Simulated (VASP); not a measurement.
# YZn (Pm-3m) in VASP: further runs

The runs below take YZn through relaxation of cell and atoms, with PBEsol.

All numbers are computed with VASP 6.6.1; they aren't measurements. Logs are shortened: lines on timing, memory, paths and dates and some standing lists are left out, and cuts for length are marked.

### Step 1. The cell of the first run

It takes space group Pm-3m (No. 221, cubic). The conventional cell has a = 3.522 Å, b = 3.522 Å, c = 3.522 Å, α = 90.00°, β = 90.00°, γ = 90.00°. Y (site symmetry m-3m) has 8 Zn at 3.05 Å and 6 Y at 3.52 Å within 4.0 Å. Zn (site symmetry m-3m) has 8 Y at 3.05 Å and 6 Zn at 3.52 Å within 4.0 Å.

### Step 2. Relaxation of cell and atoms, PBEsol, target pressure 4 GPa, at which the enthalpy is minimised

Input file INCAR:

```
PREC = Accurate
ENCUT = 600
EDIFF = 1E-7
ISMEAR = -1
SIGMA = 0.05
LREAL = F
LASPH = T
NELM = 80
ALGO = Normal
ISIF = 3
LWAVE = F
LCHARG = F
GGA = PS
IBRION = 2
NSW = 100
EDIFFG = -0.002
PSTRESS = 40.0
```

Input file KPOINTS:

```
regular mesh
0
Gamma
  14 14 14
```

Input file POSCAR:

```
YZn
1.0
    3.5220722616      0.0000000000      0.0000000000
    0.0000000000      3.5220722616      0.0000000000
    0.0000000000      0.0000000000      3.5220722616
Y Zn
1 1
Direct
    0.0000000000      0.0000000000      0.0000000000
    0.5000000000      0.5000000000      0.5000000000
```

Potentials or basis: VASP PAW PBE potentials, release 64 (Y_sv, Zn).

Started as:

```console
> cat potpaw_PBE.64/Y_sv/POTCAR potpaw_PBE.64/Zn/POTCAR > POTCAR
> mpirun -np 1 vasp_std > vasp.out
```

OUTCAR:

```text
PREC = Accurate
   ENCUT = 600
   EDIFF = 1E-7
   ISMEAR = -1
   LREAL = F
   LASPH = T
   NELM = 80
   ISIF = 3
   GGA = PS
   IBRION = 2
   NSW = 100
   EDIFFG = -0.002
   PSTRESS = 40.0

 ion  position               nearest neighbor table
   1  0.000  0.000  0.000-   2 3.05   2 3.05   2 3.05   2 3.05   2 3.05   2 3.05   2 3.05   2 3.05

   2  0.500  0.500  0.500-   1 3.05   1 3.05   1 3.05   1 3.05   1 3.05   1 3.05   1 3.05   1 3.05

  LATTYP: Found a simple cubic cell.
 ALAT       =     3.5220722616

  Lattice vectors:

 A1 = (   3.5220722616,   0.0000000000,   0.0000000000)
 A2 = (   0.0000000000,   3.5220722616,   0.0000000000)
 A3 = (   0.0000000000,   0.0000000000,   3.5220722616)

Analysis of symmetry for initial positions (statically):
=====================================================================
 Subroutine PRICEL returns:
 Original cell was already a primitive cell.

 Routine SETGRP: Setting up the symmetry group for a
 simple cubic supercell.

 Subroutine GETGRP returns: Found 48 space group operations
 (whereof 48 operations were pure point group operations)
 out of a pool of 48 trial point group operations.

The static configuration has the point symmetry O_h .

Analysis of symmetry for dynamics (positions and initial velocities):
=====================================================================
 Subroutine PRICEL returns:
 Original cell was already a primitive cell.

 Routine SETGRP: Setting up the symmetry group for a
 simple cubic supercell.

 Subroutine GETGRP returns: Found 48 space group operations
 (whereof 48 operations were pure point group operations)
 out of a pool of 48 trial point group operations.

The dynamic configuration has the point symmetry O_h .

 Subroutine INISYM returns: Found 48 space group operations
 (whereof 48 operations are pure point group operations),
 and found     1 'primitive' translations

----------------------------------------------------------------------------------------

                                     Primitive cell

  volume of cell :      43.6913

  direct lattice vectors                    reciprocal lattice vectors
     3.522072262  0.000000000  0.000000000     0.283923760  0.000000000  0.000000000
     0.000000000  3.522072262  0.000000000     0.000000000  0.283923760  0.000000000
     0.000000000  0.000000000  3.522072262     0.000000000  0.000000000  0.283923760

  length of vectors
     3.522072262  3.522072262  3.522072262     0.283923760  0.283923760  0.283923760

  position of ions in fractional coordinates (direct lattice)
     0.000000000  0.000000000  0.000000000
     0.500000000  0.500000000  0.500000000

  ion indices of the primitive-cell ions
   primitive index   ion index
                 1           1
                 2           2

----------------------------------------------------------------------------------------

 KPOINTS: regular mesh

Automatic generation of k-mesh.
 Grid dimensions read from file:
 generate k-points for:   14   14   14

 Generating k-lattice:

  Cartesian coordinates                     Fractional coordinates (reciprocal lattice)
     0.020280269  0.000000000  0.000000000     0.071428571  0.000000000  0.000000000
     0.000000000  0.020280269  0.000000000     0.000000000  0.071428571  0.000000000
     0.000000000  0.000000000  0.020280269     0.000000000  0.000000000  0.071428571

  Length of vectors
     0.020280269  0.020280269  0.020280269

  Shift w.r.t. Gamma in fractional coordinates (k-lattice)
     0.000000000  0.000000000  0.000000000

 Subroutine IBZKPT returns following result:
 ===========================================

 Found    120 irreducible k-points:

 Following reciprocal coordinates:
            Coordinates               Weight
  0.000000  0.000000  0.000000      1.000000
  0.071429  0.000000  0.000000      6.000000
  0.142857  0.000000  0.000000      6.000000
  0.214286  0.000000  0.000000      6.000000
  0.285714  0.000000  0.000000      6.000000
  0.357143  0.000000  0.000000      6.000000
[... 16 lines left out ...]
  0.285714  0.214286  0.000000     24.000000
  0.357143  0.214286  0.000000     24.000000
 [... further k-points ...]
   k-points           NKPTS =    120   k-points in BZ     NKDIM =    120   number of bands    NBANDS=     15
   number of dos      NEDOS =    301   number of ions     NIONS =      2
   total plane-waves  NPLWV =  21952
   dimension x,y,z NGX =    28 NGY =   28 NGZ =   28
   dimension x,y,z NGXF=    56 NGYF=   56 NGZF=   56
   ions per type =               1   1
   NGX,Y,Z   is equivalent  to a cutoff of  13.22, 13.22, 13.22 a.u.
   NGXF,Y,Z  is equivalent  to a cutoff of  26.43, 26.43, 26.43 a.u.
 SYSTEM =  unknown system
   PREC   = accura    normal or accurate (medium, high low for compatibility)
   ISTART =      0    job   : 0-new  1-cont  2-samecut
   ICHARG =      2    charge: 1-file 2-atom 10-const
   ISPIN  =      1    spin polarized calculation?
   LNONCOLLINEAR =      F non collinear calculations
   LSORBIT =      F    spin-orbit coupling
   LASPH  =      T    aspherical Exc in radial PAW
   ENCUT  =  600.0 eV  44.10 Ry    6.64 a.u.   7.03  7.03  7.03*2*pi/ulx,y,z
   NELM   =     80;   NELMIN=  2; NELMDL= -5     # of ELM steps
   EDIFF  = 0.1E-06   stopping-criterion for ELM
   LREAL  =      F    real-space projection
   EDIFFG = -.2E-02   stopping-criterion for IOM
   NSW    =    100    number of steps for IOM
   IBRION =      2    ionic relax: 0-MD 1-quasi-New 2-CG
   NFREE  =      1    steps in history (QN), initial steepest desc. (CG)
   ISIF   =      3    stress and relaxation
   ISYM   =      2    0-nonsym 1-usesym 2-fastsym
   POTIM  = 0.5000    time-step for ionic-motion
   TEBEG  =    0.0;   TEEND  =   0.0 temperature during run
   PSTRESS=   40.0 pullay stress
   NELECT =      23.0000    total number of electrons
   NUPDOWN=      -1.0000    fix difference up-down
   EMIN   =  10.00;   EMAX   =-10.00  energy-range for DOS
   EFERMI =   0.00;   METHOD = LEGACY
   ISMEAR =    -1;   SIGMA  =   0.05  broadening in eV -4-tet -1-fermi 0-gaus
   EFERMI_NEDOS =   21; number of points for ismear=-14 and -15
   IALGO  =     38    algorithm
   IMIX   =      4    mixing-type and parameters
     AMIX     =   0.40;   BMIX     =  1.00
     AMIX_MAG =   1.60;   BMIX_MAG =  1.00
  volume/ion in A,a.u.               =      21.85       147.42
  Fermi-wavevector in a.u.,A,eV,Ry     =   1.321861  2.497955 23.773691  1.747317
  Thomas-Fermi vector in A             =   2.451584
   LORBIT       =      0    0 simple, 1 ext, 2 COOP (PROOUT), +10 PAW based schemes
   GGA     = PS    functional components
   LHFCALC =     F    Hartree Fock is set to
   AEXX    =    0.0000 exact exchange contribution
   IVDW    =     0    specifies the selected vdW correction
   LEPSILON=     F    determine dielectric tensor
   LRPA    =     F    only Hartree local field effects (RPA)
 conjugate gradient relaxation of ions
 non-spin polarized calculation
  energy-cutoff  :      600.00
  volume of cell :       43.69
 maximum number of plane-waves:      1472
   NGX = 15   NGY = 15   NGZ = 15

--------------------------------------- Ionic step        1  -------------------------------------------

 number of electron      23.0000026 magnetization

 Free energy of the ion-electron system (eV)
  ---------------------------------------------------
  ext. energy  EPLUGINS =         0.00000000
  ---------------------------------------------------
  free energy    TOTEN  =        -9.13627130 eV

  energy without entropy =       -9.11636293  energy(sigma->0) =       -9.12631712

 E-fermi :   3.2628     XC(G=0): -10.6754

 val. band max:        3.2625249656   @ k =   0.3571   0.2857   0.0714
 cond. band min:       3.2722356110   @ k =   0.1429   0.0000   0.0000
 fundamental gap:      0.0097106454
 Fermi energy:         3.2628208842

 k-point     1 :       0.0000    0.0000    0.0000
  band No.  band energies     occupation
      1     -39.2455      2.00000
      2     -19.1108      2.00000
      3     -19.1108      2.00000
      4     -19.1108      2.00000
      5      -3.9178      2.00000
      6      -3.8614      2.00000
      7      -3.8614      2.00000
      8      -3.6460      2.00000
      9      -3.6460      2.00000
     10      -3.6460      2.00000
     11       3.1981      1.56973
     12       3.1981      1.56973
     13       7.7170      0.00000
     14       7.7170      0.00000
     15       7.7170      0.00000
[... 481 lines left out ...]
  FREE ENERGIE OF THE ION-ELECTRON SYSTEM (eV)
  ---------------------------------------------------
  free  energy   TOTEN  =        -9.0749553632 eV

  energy  without entropy=       -9.0547980540  energy(sigma->0) =       -9.06487671

  enthalpy is  TOTEN    =        -8.0695932790 eV   P V=        1.0053620842

--------------------------------------- Ionic step        3  -------------------------------------------

 number of electron      23.0000000 magnetization

 Free energy of the ion-electron system (eV)
  ---------------------------------------------------
  ext. energy  EPLUGINS =         0.00000000
  ---------------------------------------------------
  free energy    TOTEN  =        -9.10870071 eV

  energy without entropy =       -9.08860053  energy(sigma->0) =       -9.09865062

 E-fermi :   3.5783     XC(G=0): -10.9314

 val. band max:        3.5764917983   @ k =   0.5000   0.4286   0.0000
 cond. band min:       3.5956718456   @ k =   0.1429   0.1429   0.1429
 fundamental gap:      0.0191800473
 Fermi energy:         3.5783306598

 k-point     1 :       0.0000    0.0000    0.0000
  band No.  band energies     occupation
      1     -38.7651      2.00000
      2     -18.6198      2.00000
      3     -18.6198      2.00000
      4     -18.6198      2.00000
      5      -3.8125      2.00000
      6      -3.6750      2.00000
      7      -3.6750      2.00000
      8      -3.4234      2.00000
      9      -3.4234      2.00000
     10      -3.4234      2.00000
     11       3.4740      1.77913
     12       3.4740      1.77913
     13       8.2937      0.00000
     14       8.2937      0.00000
     15       8.2937      0.00000
[... 436 lines left out ...]
 POSITION                                       TOTAL-FORCE (eV/Angst)
 -----------------------------------------------------------------------------------
      0.00000      0.00000      0.00000        -0.000000      0.000000      0.000000
      1.72875      1.72875      1.72875         0.000000     -0.000000      0.000000
 -----------------------------------------------------------------------------------
    total drift:                                0.000000      0.000000      0.000000

  FREE ENERGIE OF THE ION-ELECTRON SYSTEM (eV)
  ---------------------------------------------------
  free  energy   TOTEN  =        -9.1087007086 eV

  energy  without entropy=       -9.0886005305  energy(sigma->0) =       -9.09865062

  enthalpy is  TOTEN    =        -8.0768058835 eV   P V=        1.0318948251

 reached required accuracy - stopping structural energy minimisation
```

Run time: 2 min. Hardware: 1 thread of Intel Xeon Platinum 8488C (Sapphire Rapids), shared host; peak memory 0.27 GiB.

Results:

| Item | Value |
| --- | --- |
| Free energy | -9.1087 eV |
| Relaxed volume | 20.67 Å³/atom |
| Relaxed cell | a = 3.457 Å, b = 3.457 Å, c = 3.457 Å, α = 90.00°, β = 90.00°, γ = 90.00° |
| Space group after relaxing (to 0.1 Å) | Pm-3m (No. 221) |
| Energy change on relaxing (the run minimises the enthalpy) | +13.8 meV/atom |
| Ionic steps | 3 |
| Pressure after relaxing | 4.0 GPa |
| Band gap on the k mesh | zero (an odd number of electrons rules out a gap without spin polarisation) |

Step by step:
```
step  energy change (eV)  largest force (eV/Å)  pressure (GPa)  volume (Å³)
   1              0.0000                0.0000           -0.08        43.69
   2              0.0613                0.0000            6.22        40.27
   3              0.0276                0.0000            4.00        41.33
```

Final structure:
```
Y Zn
1.0
     3.45750    0.00000    0.00000
     0.00000    3.45750    0.00000
     0.00000    0.00000    3.45750
Y Zn
1 1
Cartesian
  0.0000 0.0000 0.0000
  1.7287 1.7287 1.7287
```

Caveat: the cell is relaxed towards a set pressure, so the run minimises the enthalpy, not the energy; the PAW data sets were made with another functional, which shifts forces and pressure a little.

### Step 3. Relaxation of cell and atoms, PBEsol, target pressure 7 GPa, at which the enthalpy is minimised

Input file INCAR:

```
PREC = Accurate
ENCUT = 600
EDIFF = 1E-6
ISMEAR = -1
SIGMA = 0.05
LREAL = False
LASPH = True
NELM = 60
ALGO = Normal
ISIF = 3
LWAVE = False
LCHARG = False
GGA = PS
IBRION = 2
NSW = 100
EDIFFG = -0.002
PSTRESS = 70.0
```

KPOINTS is that of step 2.

POSCAR is that of step 2.

Potentials or basis: VASP PAW PBE potentials, release 64 (Y_sv, Zn).

Started as:

```console
> cat potpaw_PBE.64/Y_sv/POTCAR potpaw_PBE.64/Zn/POTCAR > POTCAR
> mpirun -np 1 vasp_std > vasp.out
```

Wall time 4.5 min (1 thread of Intel Xeon Platinum 8488C (Sapphire Rapids), shared host); peak memory 0.27 GiB.

The run converged. Its results:

* Free energy: -9.0608 eV
* Relaxed volume: 19.96 Å³/atom
* Relaxed cell: a = 3.418 Å, b = 3.418 Å, c = 3.418 Å, α = 90.00°, β = 90.00°, γ = 90.00°
* Space group after relaxing (to 0.1 Å): Pm-3m (No. 221)
* Energy change on relaxing (the run minimises the enthalpy): +37.7 meV/atom
* Ionic steps: 14
* Pressure after relaxing: 7.0 GPa
* Band gap on the k mesh: zero (an odd number of electrons rules out a gap without spin polarisation)

The path:
| step | energy change (eV) | largest force (eV/Å) | pressure (GPa) | volume (Å³) |
| --- | --- | --- | --- | --- |
| 1 | 0.0000 | 0.0000 | -0.08 | 43.69 |
| 2 | 0.1983 | 0.0000 | 12.19 | 37.87 |
| 3 | 0.0750 | 0.0000 | 6.94 | 39.94 |
| 4 | 0.0782 | 0.0000 | 7.17 | 39.86 |
| 5 | 0.0732 | 0.0000 | 6.87 | 39.98 |
| 6 | 0.0757 | 0.0000 | 7.02 | 39.92 |
| 7 | 0.0753 | 0.0000 | 6.97 | 39.93 |
| 8 | 0.0756 | 0.0000 | 6.97 | 39.92 |
| 9 | 0.0756 | 0.0000 | 7.05 | 39.92 |
| 10 | 0.0753 | 0.0000 | 6.97 | 39.93 |
| 11 | 0.0754 | 0.0000 | 6.97 | 39.93 |
| 12 | 0.0755 | 0.0000 | 7.04 | 39.92 |
| 13 | 0.0755 | 0.0000 | 6.98 | 39.93 |
| 14 | 0.0755 | 0.0000 | 7.01 | 39.93 |

Final structure:
```yaml
crystal:
  lattice:
    - [3.41783, 0.00000, 0.00000]
    - [0.00000, 3.41783, 0.00000]
    - [0.00000, 0.00000, 3.41783]
  atoms:
    - { symbol: Y, position: [0.00000, 0.00000, 0.00000] }
    - { symbol: Zn, position: [0.50000, 0.50000, 0.50000] }
```

Levels at points of the mesh, in eV from the Fermi level:
```tsv
k point	band 10	band 11	band 12	band 13	band 14	band 15
(0.00, 0.00, 0.00)	-7.07	-0.13	-0.13	4.88	4.88	4.88
(0.50, 0.00, 0.00)	-4.08	-3.64	0.33	1.50	1.50	5.01
(0.50, 0.50, 0.00)	-4.25	-0.02	-0.02	0.27	3.14	3.14
(0.50, 0.50, 0.50)	-2.26	-2.26	-2.26	-0.20	6.09	6.09
```

Caveat: the cell is relaxed towards a set pressure, so the run minimises the enthalpy, not the energy; the PAW data sets were made with another functional, which shifts forces and pressure a little.
